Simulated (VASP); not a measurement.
# Sr3BiAs (Pm-3m) in VASP: single point with PBEsol

Aim: the single point of Sr3BiAs with PBEsol.

Program: VASP 6.6.1. These are calculated values, not measurements. Logs are shortened: lines on timing, memory, paths and dates and some standing lists are left out, and cuts for length are marked.

## Step 1: The cell of the first run

Symmetry: Pm-3m, No. 221, cubic system. The conventional cell has a = 5.880 Å, b = 5.880 Å, c = 5.880 Å, α = 90.00°, β = 90.00°, γ = 90.00°. Within 3.9 Å of Sr (site symmetry 4/mmm) lie 2 As at 2.94 Å. Within 5.5 Å of Bi (site symmetry m-3m) lie 12 Sr at 4.16 Å and 8 As at 5.09 Å. Within 3.9 Å of As (site symmetry m-3m) lie 6 Sr at 2.94 Å.

## Step 2: Single point, PBEsol

INCAR

```
SYSTEM = Sr3BiAs
PREC = Accurate ; ENCUT = 500
EDIFF = 1E-6 ; ISMEAR = -1
SIGMA = 0.1 ; LREAL = .FALSE.
LASPH = .TRUE. ; NELM = 120
ALGO = Normal ; ISIF = 2
LWAVE = .FALSE. ; LCHARG = .FALSE.
GGA = PS ; NBANDS = 33
GGA_COMPAT = .FALSE.
```

KPOINTS

```
regular mesh
0
G
  2 2 2
  0 0 0
```

POSCAR

```
Sr3BiAs
1.0
    5.8800000000      0.0000000000      0.0000000000
    0.0000000000      5.8800000000      0.0000000000
    0.0000000000      0.0000000000      5.8800000000
Sr Bi As
3 1 1
Direct
    0.0000000000      0.5000000000      0.5000000000
    0.5000000000      0.0000000000      0.5000000000
    0.5000000000      0.5000000000      0.0000000000
    0.0000000000      0.0000000000      0.0000000000
    0.5000000000      0.5000000000      0.5000000000
```

Potentials or basis: VASP PAW PBE potentials, release 64 (Sr_sv, Bi_d, As).

Command:

```bash
$ cat potpaw_PBE.64/Sr_sv/POTCAR potpaw_PBE.64/Bi_d/POTCAR potpaw_PBE.64/As/POTCAR > POTCAR
$ mpirun -np 1 vasp_std > vasp.out
```

OUTCAR:

```text
SYSTEM = Sr3BiAs
   PREC = Accurate
   ENCUT = 500
   EDIFF = 1E-6
   ISMEAR = -1
   LREAL = .FALSE.
   LASPH = .TRUE.
   NELM = 120
   ISIF = 2
   GGA = PS

 ion  position               nearest neighbor table
   1  0.000  0.500  0.500-   5 2.94   5 2.94   4 4.16   2 4.16   3 4.16   4 4.16   2 4.16   4 4.16
                             4 4.16   2 4.16   3 4.16   3 4.16   3 4.16   2 4.16
   2  0.500  0.000  0.500-   5 2.94   5 2.94   4 4.16   1 4.16   3 4.16   4 4.16   1 4.16   3 4.16
                             3 4.16   3 4.16   1 4.16   4 4.16   4 4.16   1 4.16
   3  0.500  0.500  0.000-   5 2.94   5 2.94   4 4.16   1 4.16   1 4.16   2 4.16   2 4.16   2 4.16
                             4 4.16   2 4.16   1 4.16   4 4.16   1 4.16   4 4.16
   4  0.000  0.000  0.000-   1 4.16   2 4.16   3 4.16   1 4.16   2 4.16   1 4.16   3 4.16   1 4.16
                             2 4.16   3 4.16   2 4.16   3 4.16
   5  0.500  0.500  0.500-   1 2.94   2 2.94   3 2.94   3 2.94   2 2.94   1 2.94

  LATTYP: Found a simple cubic cell.
 ALAT       =     5.8800000000

  Lattice vectors:

 A1 = (   5.8800000000,   0.0000000000,   0.0000000000)
 A2 = (   0.0000000000,   5.8800000000,   0.0000000000)
 A3 = (   0.0000000000,   0.0000000000,   5.8800000000)

Analysis of symmetry for initial positions (statically):
=====================================================================
 Subroutine PRICEL returns:
 Original cell was already a primitive cell.

 Routine SETGRP: Setting up the symmetry group for a
 simple cubic supercell.

 Subroutine GETGRP returns: Found 48 space group operations
 (whereof 48 operations were pure point group operations)
 out of a pool of 48 trial point group operations.

The static configuration has the point symmetry O_h .

Analysis of symmetry for dynamics (positions and initial velocities):
=====================================================================
 Subroutine PRICEL returns:
 Original cell was already a primitive cell.

 Routine SETGRP: Setting up the symmetry group for a
 simple cubic supercell.

 Subroutine GETGRP returns: Found 48 space group operations
 (whereof 48 operations were pure point group operations)
 out of a pool of 48 trial point group operations.

The dynamic configuration has the point symmetry O_h .

 Subroutine INISYM returns: Found 48 space group operations
 (whereof 48 operations are pure point group operations),
 and found     1 'primitive' translations

----------------------------------------------------------------------------------------

                                     Primitive cell

  volume of cell :     203.2975

  direct lattice vectors                    reciprocal lattice vectors
     5.880000000  0.000000000  0.000000000     0.170068027  0.000000000  0.000000000
     0.000000000  5.880000000  0.000000000     0.000000000  0.170068027  0.000000000
     0.000000000  0.000000000  5.880000000     0.000000000  0.000000000  0.170068027

  length of vectors
     5.880000000  5.880000000  5.880000000     0.170068027  0.170068027  0.170068027

  position of ions in fractional coordinates (direct lattice)
     0.000000000  0.500000000  0.500000000
     0.500000000  0.000000000  0.500000000
     0.500000000  0.500000000  0.000000000
     0.000000000  0.000000000  0.000000000
     0.500000000  0.500000000  0.500000000

  ion indices of the primitive-cell ions
   primitive index   ion index
                 1           1
                 2           2
                 3           3
                 4           4
                 5           5

----------------------------------------------------------------------------------------

 KPOINTS: regular mesh

Automatic generation of k-mesh.
 Grid dimensions read from file:
 generate k-points for:    2    2    2

 Generating k-lattice:

  Cartesian coordinates                     Fractional coordinates (reciprocal lattice)
     0.085034014  0.000000000  0.000000000     0.500000000  0.000000000  0.000000000
     0.000000000  0.085034014  0.000000000     0.000000000  0.500000000  0.000000000
     0.000000000  0.000000000  0.085034014     0.000000000  0.000000000  0.500000000

  Length of vectors
     0.085034014  0.085034014  0.085034014

  Shift w.r.t. Gamma in fractional coordinates (k-lattice)
     0.000000000  0.000000000  0.000000000

 Subroutine IBZKPT returns following result:
 ===========================================

 Found      4 irreducible k-points:

 Following reciprocal coordinates:
            Coordinates               Weight
  0.000000  0.000000  0.000000      1.000000
  0.500000  0.000000  0.000000      3.000000
  0.500000  0.500000  0.000000      3.000000
  0.500000  0.500000  0.500000      1.000000
   k-points           NKPTS =      4   k-points in BZ     NKDIM =      4   number of bands    NBANDS=     33
   number of dos      NEDOS =    301   number of ions     NIONS =      5
   total plane-waves  NPLWV = 110592
   dimension x,y,z NGX =    48 NGY =   48 NGZ =   48
   dimension x,y,z NGXF=    96 NGYF=   96 NGZF=   96
   ions per type =               3   1   1
   NGX,Y,Z   is equivalent  to a cutoff of  13.57, 13.57, 13.57 a.u.
   NGXF,Y,Z  is equivalent  to a cutoff of  27.14, 27.14, 27.14 a.u.
 SYSTEM =  Sr3BiAs
   PREC   = accura    normal or accurate (medium, high low for compatibility)
   ISTART =      0    job   : 0-new  1-cont  2-samecut
   ICHARG =      2    charge: 1-file 2-atom 10-const
   ISPIN  =      1    spin polarized calculation?
   LNONCOLLINEAR =      F non collinear calculations
   LSORBIT =      F    spin-orbit coupling
   LASPH  =      T    aspherical Exc in radial PAW
   ENCUT  =  500.0 eV  36.75 Ry    6.06 a.u.  10.72 10.72 10.72*2*pi/ulx,y,z
   NELM   =    120;   NELMIN=  2; NELMDL= -5     # of ELM steps
   EDIFF  = 0.1E-05   stopping-criterion for ELM
   LREAL  =      F    real-space projection
   EDIFFG = 0.1E-04   stopping-criterion for IOM
   NSW    =      0    number of steps for IOM
   IBRION =     -1    ionic relax: 0-MD 1-quasi-New 2-CG
   NFREE  =      0    steps in history (QN), initial steepest desc. (CG)
   ISIF   =      2    stress and relaxation
   ISYM   =      2    0-nonsym 1-usesym 2-fastsym
   POTIM  = 0.5000    time-step for ionic-motion
   TEBEG  =    0.0;   TEEND  =   0.0 temperature during run
   PSTRESS=    0.0 pullay stress
   NELECT =      50.0000    total number of electrons
   NUPDOWN=      -1.0000    fix difference up-down
   EMIN   =  10.00;   EMAX   =-10.00  energy-range for DOS
   EFERMI =   0.00;   METHOD = LEGACY
   ISMEAR =    -1;   SIGMA  =   0.10  broadening in eV -4-tet -1-fermi 0-gaus
   EFERMI_NEDOS =   21; number of points for ismear=-14 and -15
   IALGO  =     38    algorithm
   IMIX   =      4    mixing-type and parameters
     AMIX     =   0.40;   BMIX     =  1.00
     AMIX_MAG =   1.60;   BMIX_MAG =  1.00
  volume/ion in A,a.u.               =      40.66       274.38
  Fermi-wavevector in a.u.,A,eV,Ry     =   1.025701  1.938294 14.314184  1.052063
  Thomas-Fermi vector in A             =   2.159555
   LORBIT       =      0    0 simple, 1 ext, 2 COOP (PROOUT), +10 PAW based schemes
   GGA     = PS    functional components
   LHFCALC =     F    Hartree Fock is set to
   AEXX    =    0.0000 exact exchange contribution
   IVDW    =     0    specifies the selected vdW correction
   LEPSILON=     F    determine dielectric tensor
   LRPA    =     F    only Hartree local field effects (RPA)
 non-spin polarized calculation
  energy-cutoff  :      500.00
  volume of cell :      203.30
 maximum number of plane-waves:      5232
 NGX is ok and might be reduce to    48
   NGX = 21   NGY = 21   NGZ = 21

 number of electron      49.9999992 magnetization

 Free energy of the ion-electron system (eV)
  ---------------------------------------------------
  ext. energy  EPLUGINS =         0.00000000
  ---------------------------------------------------
  free energy    TOTEN  =       -18.73357354 eV

  energy without entropy =      -18.68147941  energy(sigma->0) =      -18.70752648

 E-fermi :   2.4788     XC(G=0):  -8.2291

 val. band max:        2.4101704956   @ k =   0.0000   0.0000   0.0000
 cond. band min:       2.9633436096   @ k =   0.0000   0.0000   0.0000
 fundamental gap:      0.5531731140
 Fermi energy:         2.4788133103

 k-point     1 :       0.0000    0.0000    0.0000
  band No.  band energies     occupation
      1     -33.4234      2.00000
      2     -33.4002      2.00000
      3     -33.4002      2.00000
      4     -19.0987      2.00000
      5     -19.0987      2.00000
      6     -19.0987      2.00000
      7     -19.0987      2.00000
      8     -19.0987      2.00000
      9     -15.5645      2.00000
     10     -15.5645      2.00000
     11     -15.5645      2.00000
     12     -15.4616      2.00000
     13     -15.4616      2.00000
     14     -15.4616      2.00000
     15     -15.3563      2.00000
     16     -15.3563      2.00000
     17     -15.3563      2.00000
     18      -7.8229      2.00000
     19      -7.0749      2.00000
     20       1.0767      2.00000
     21       1.0767      2.00000
     22       1.0767      2.00000
     23       2.0177      1.98031
     24       2.4102      1.33034
     25       2.4102      1.33034
     26       2.4102      1.33034
     27       2.9633      0.01561
     28       2.9633      0.01561
     29       3.3708      0.00027
     30       3.3708      0.00027
     31       3.3708      0.00027
     32       6.0782      0.00000
     33       6.0994      0.00000

 k-point     2 :       0.5000    0.0000    0.0000
  band No.  band energies     occupation
      1     -33.4156      2.00000
      2     -33.4079      2.00000
      3     -33.4001      2.00000
      4     -19.0990      2.00000
      5     -19.0990      2.00000
      6     -19.0989      2.00000
      7     -19.0987      2.00000
      8     -19.0984      2.00000
      9     -15.5264      2.00000
     10     -15.5264      2.00000
     11     -15.4981      2.00000
     12     -15.4770      2.00000
     13     -15.4770      2.00000
     14     -15.4638      2.00000
     15     -15.4623      2.00000
     16     -15.3787      2.00000
     17     -15.3787      2.00000
     18      -7.4800      2.00000
     19      -7.0465      2.00000
     20      -0.1691      2.00000
     21       0.3493      2.00000
     22       1.0646      2.00000
     23       1.0646      2.00000
     24       1.6383      1.99955
     25       1.6383      1.99955
     26       3.4460      0.00013
     27       3.6601      0.00001
     28       3.8922      0.00000
     29       4.9197      0.00000
     30       5.0408      0.00000
     31       5.0408      0.00000
     32       5.3017      0.00000
     33       5.5424      0.00000

 k-point     3 :       0.5000    0.5000    0.0000
  band No.  band energies     occupation
      1     -33.4079      2.00000
      2     -33.4079      2.00000
      3     -33.4079      2.00000
      4     -19.0990      2.00000
      5     -19.0990      2.00000
      6     -19.0989      2.00000
      7     -19.0987      2.00000
      8     -19.0983      2.00000
      9     -15.6016      2.00000
     10     -15.5558      2.00000
     11     -15.4804      2.00000
     12     -15.4804      2.00000
     13     -15.4762      2.00000
     14     -15.4762      2.00000
     15     -15.4296      2.00000
     16     -15.4028      2.00000
     17     -15.3143      2.00000
     18      -7.1575      2.00000
     19      -7.0167      2.00000
     20      -0.5698      2.00000
     21      -0.5698      2.00000
     22       0.8466      2.00000
     23       1.2739      1.99999
     24       1.2739      1.99999
     25       1.6089      1.99967
     26       3.8598      0.00000
     27       4.1201      0.00000
     28       4.2269      0.00000
     29       4.2269      0.00000
     30       4.9896      0.00000
     31       4.9896      0.00000
     32       5.7450      0.00000
     33       5.9669      0.00000

 k-point     4 :       0.5000    0.5000    0.5000
  band No.  band energies     occupation
      1     -33.4078      2.00000
      2     -33.4078      2.00000
      3     -33.4078      2.00000
      4     -19.0988      2.00000
      5     -19.0988      2.00000
      6     -19.0988      2.00000
      7     -19.0983      2.00000
      8     -19.0983      2.00000
      9     -15.7339      2.00000
     10     -15.5547      2.00000
     11     -15.5547      2.00000
     12     -15.5547      2.00000
     13     -15.4029      2.00000
     14     -15.4029      2.00000
     15     -15.4029      2.00000
     16     -15.3141      2.00000
     17     -15.3141      2.00000
     18      -7.0184      2.00000
     19      -6.8335      2.00000
     20      -0.5240      2.00000
     21      -0.5240      2.00000
     22      -0.5240      2.00000
     23       1.2111      1.99999
     24       1.2111      1.99999
     25       1.2111      1.99999
     26       4.1817      0.00000
     27       4.1817      0.00000
     28       4.1817      0.00000
     29       4.4609      0.00000
     30       5.2296      0.00000
     31       5.2296      0.00000
     32       5.2296      0.00000
     33       6.6022      0.00000

------------------------ aborting loop because EDIFF is reached ----------------------------------------

  FORCE on cell =-STRESS in cart. coord.  units (eV):
  Direction    XX          YY          ZZ          XY          YZ          ZX
  --------------------------------------------------------------------------------------
  -------------------------------------------------------------------------------------
  Total       -0.5178210     -0.5178210     -0.5178210     -0.0000000      0.0000000      0.0000000
  in kB       -4.0809214     -4.0809214     -4.0809214     -0.0000000      0.0000000      0.0000000
  external PRESSURE =      -4.0809214 kB  Pullay stress =       0.0000000 kB

 VOLUME and BASIS-vectors are now :
 -----------------------------------------------------------------------------
  energy-cutoff  :      500.00
  volume of cell :      203.30
      direct lattice vectors                 reciprocal lattice vectors
     5.880000000  0.000000000  0.000000000     0.170068027  0.000000000  0.000000000
     0.000000000  5.880000000  0.000000000     0.000000000  0.170068027  0.000000000
     0.000000000  0.000000000  5.880000000     0.000000000  0.000000000  0.170068027

 POSITION                                       TOTAL-FORCE (eV/Angst)
 -----------------------------------------------------------------------------------
      0.00000      2.94000      2.94000         0.000000      0.000000      0.000000
      2.94000      0.00000      2.94000         0.000000      0.000000      0.000000
      2.94000      2.94000      0.00000         0.000000      0.000000      0.000000
      0.00000      0.00000      0.00000         0.000000      0.000000      0.000000
      2.94000      2.94000      2.94000         0.000000      0.000000      0.000000
 -----------------------------------------------------------------------------------
    total drift:                                0.000000      0.000000     -0.000000

  FREE ENERGIE OF THE ION-ELECTRON SYSTEM (eV)
  ---------------------------------------------------
  free  energy   TOTEN  =       -18.7335735440 eV

  energy  without entropy=      -18.6814794063  energy(sigma->0) =      -18.70752648
```

Wall time 93 s (1 thread of Intel Xeon 8481C, shared host); peak memory 0.32 GiB.

What came out:

```
Free energy            : -18.7336 eV
Pressure               : -0.4 GPa
Band gap on the k mesh : zero (filled and empty bands touch)
```

Levels at points of the mesh, in eV from the Fermi level:
```tsv
k point	band 23	band 24	band 25	band 26	band 27	band 28
(0.00, 0.00, 0.00)	-0.46	-0.07	-0.07	-0.07	0.48	0.48
(0.50, 0.00, 0.00)	-1.41	-0.84	-0.84	0.97	1.18	1.41
(0.50, 0.50, 0.00)	-1.20	-1.20	-0.87	1.38	1.64	1.75
(0.50, 0.50, 0.50)	-1.27	-1.27	-1.27	1.70	1.70	1.70
```

Caveat: the k points lie up to 0.53 Å⁻¹ apart; the PAW data sets were made with another functional, which shifts forces and pressure a little; spin-orbit coupling is left out, which moves the levels of the heavy elements.

The gap in the log of VASP goes by the Fermi energy; the results here count the filled bands.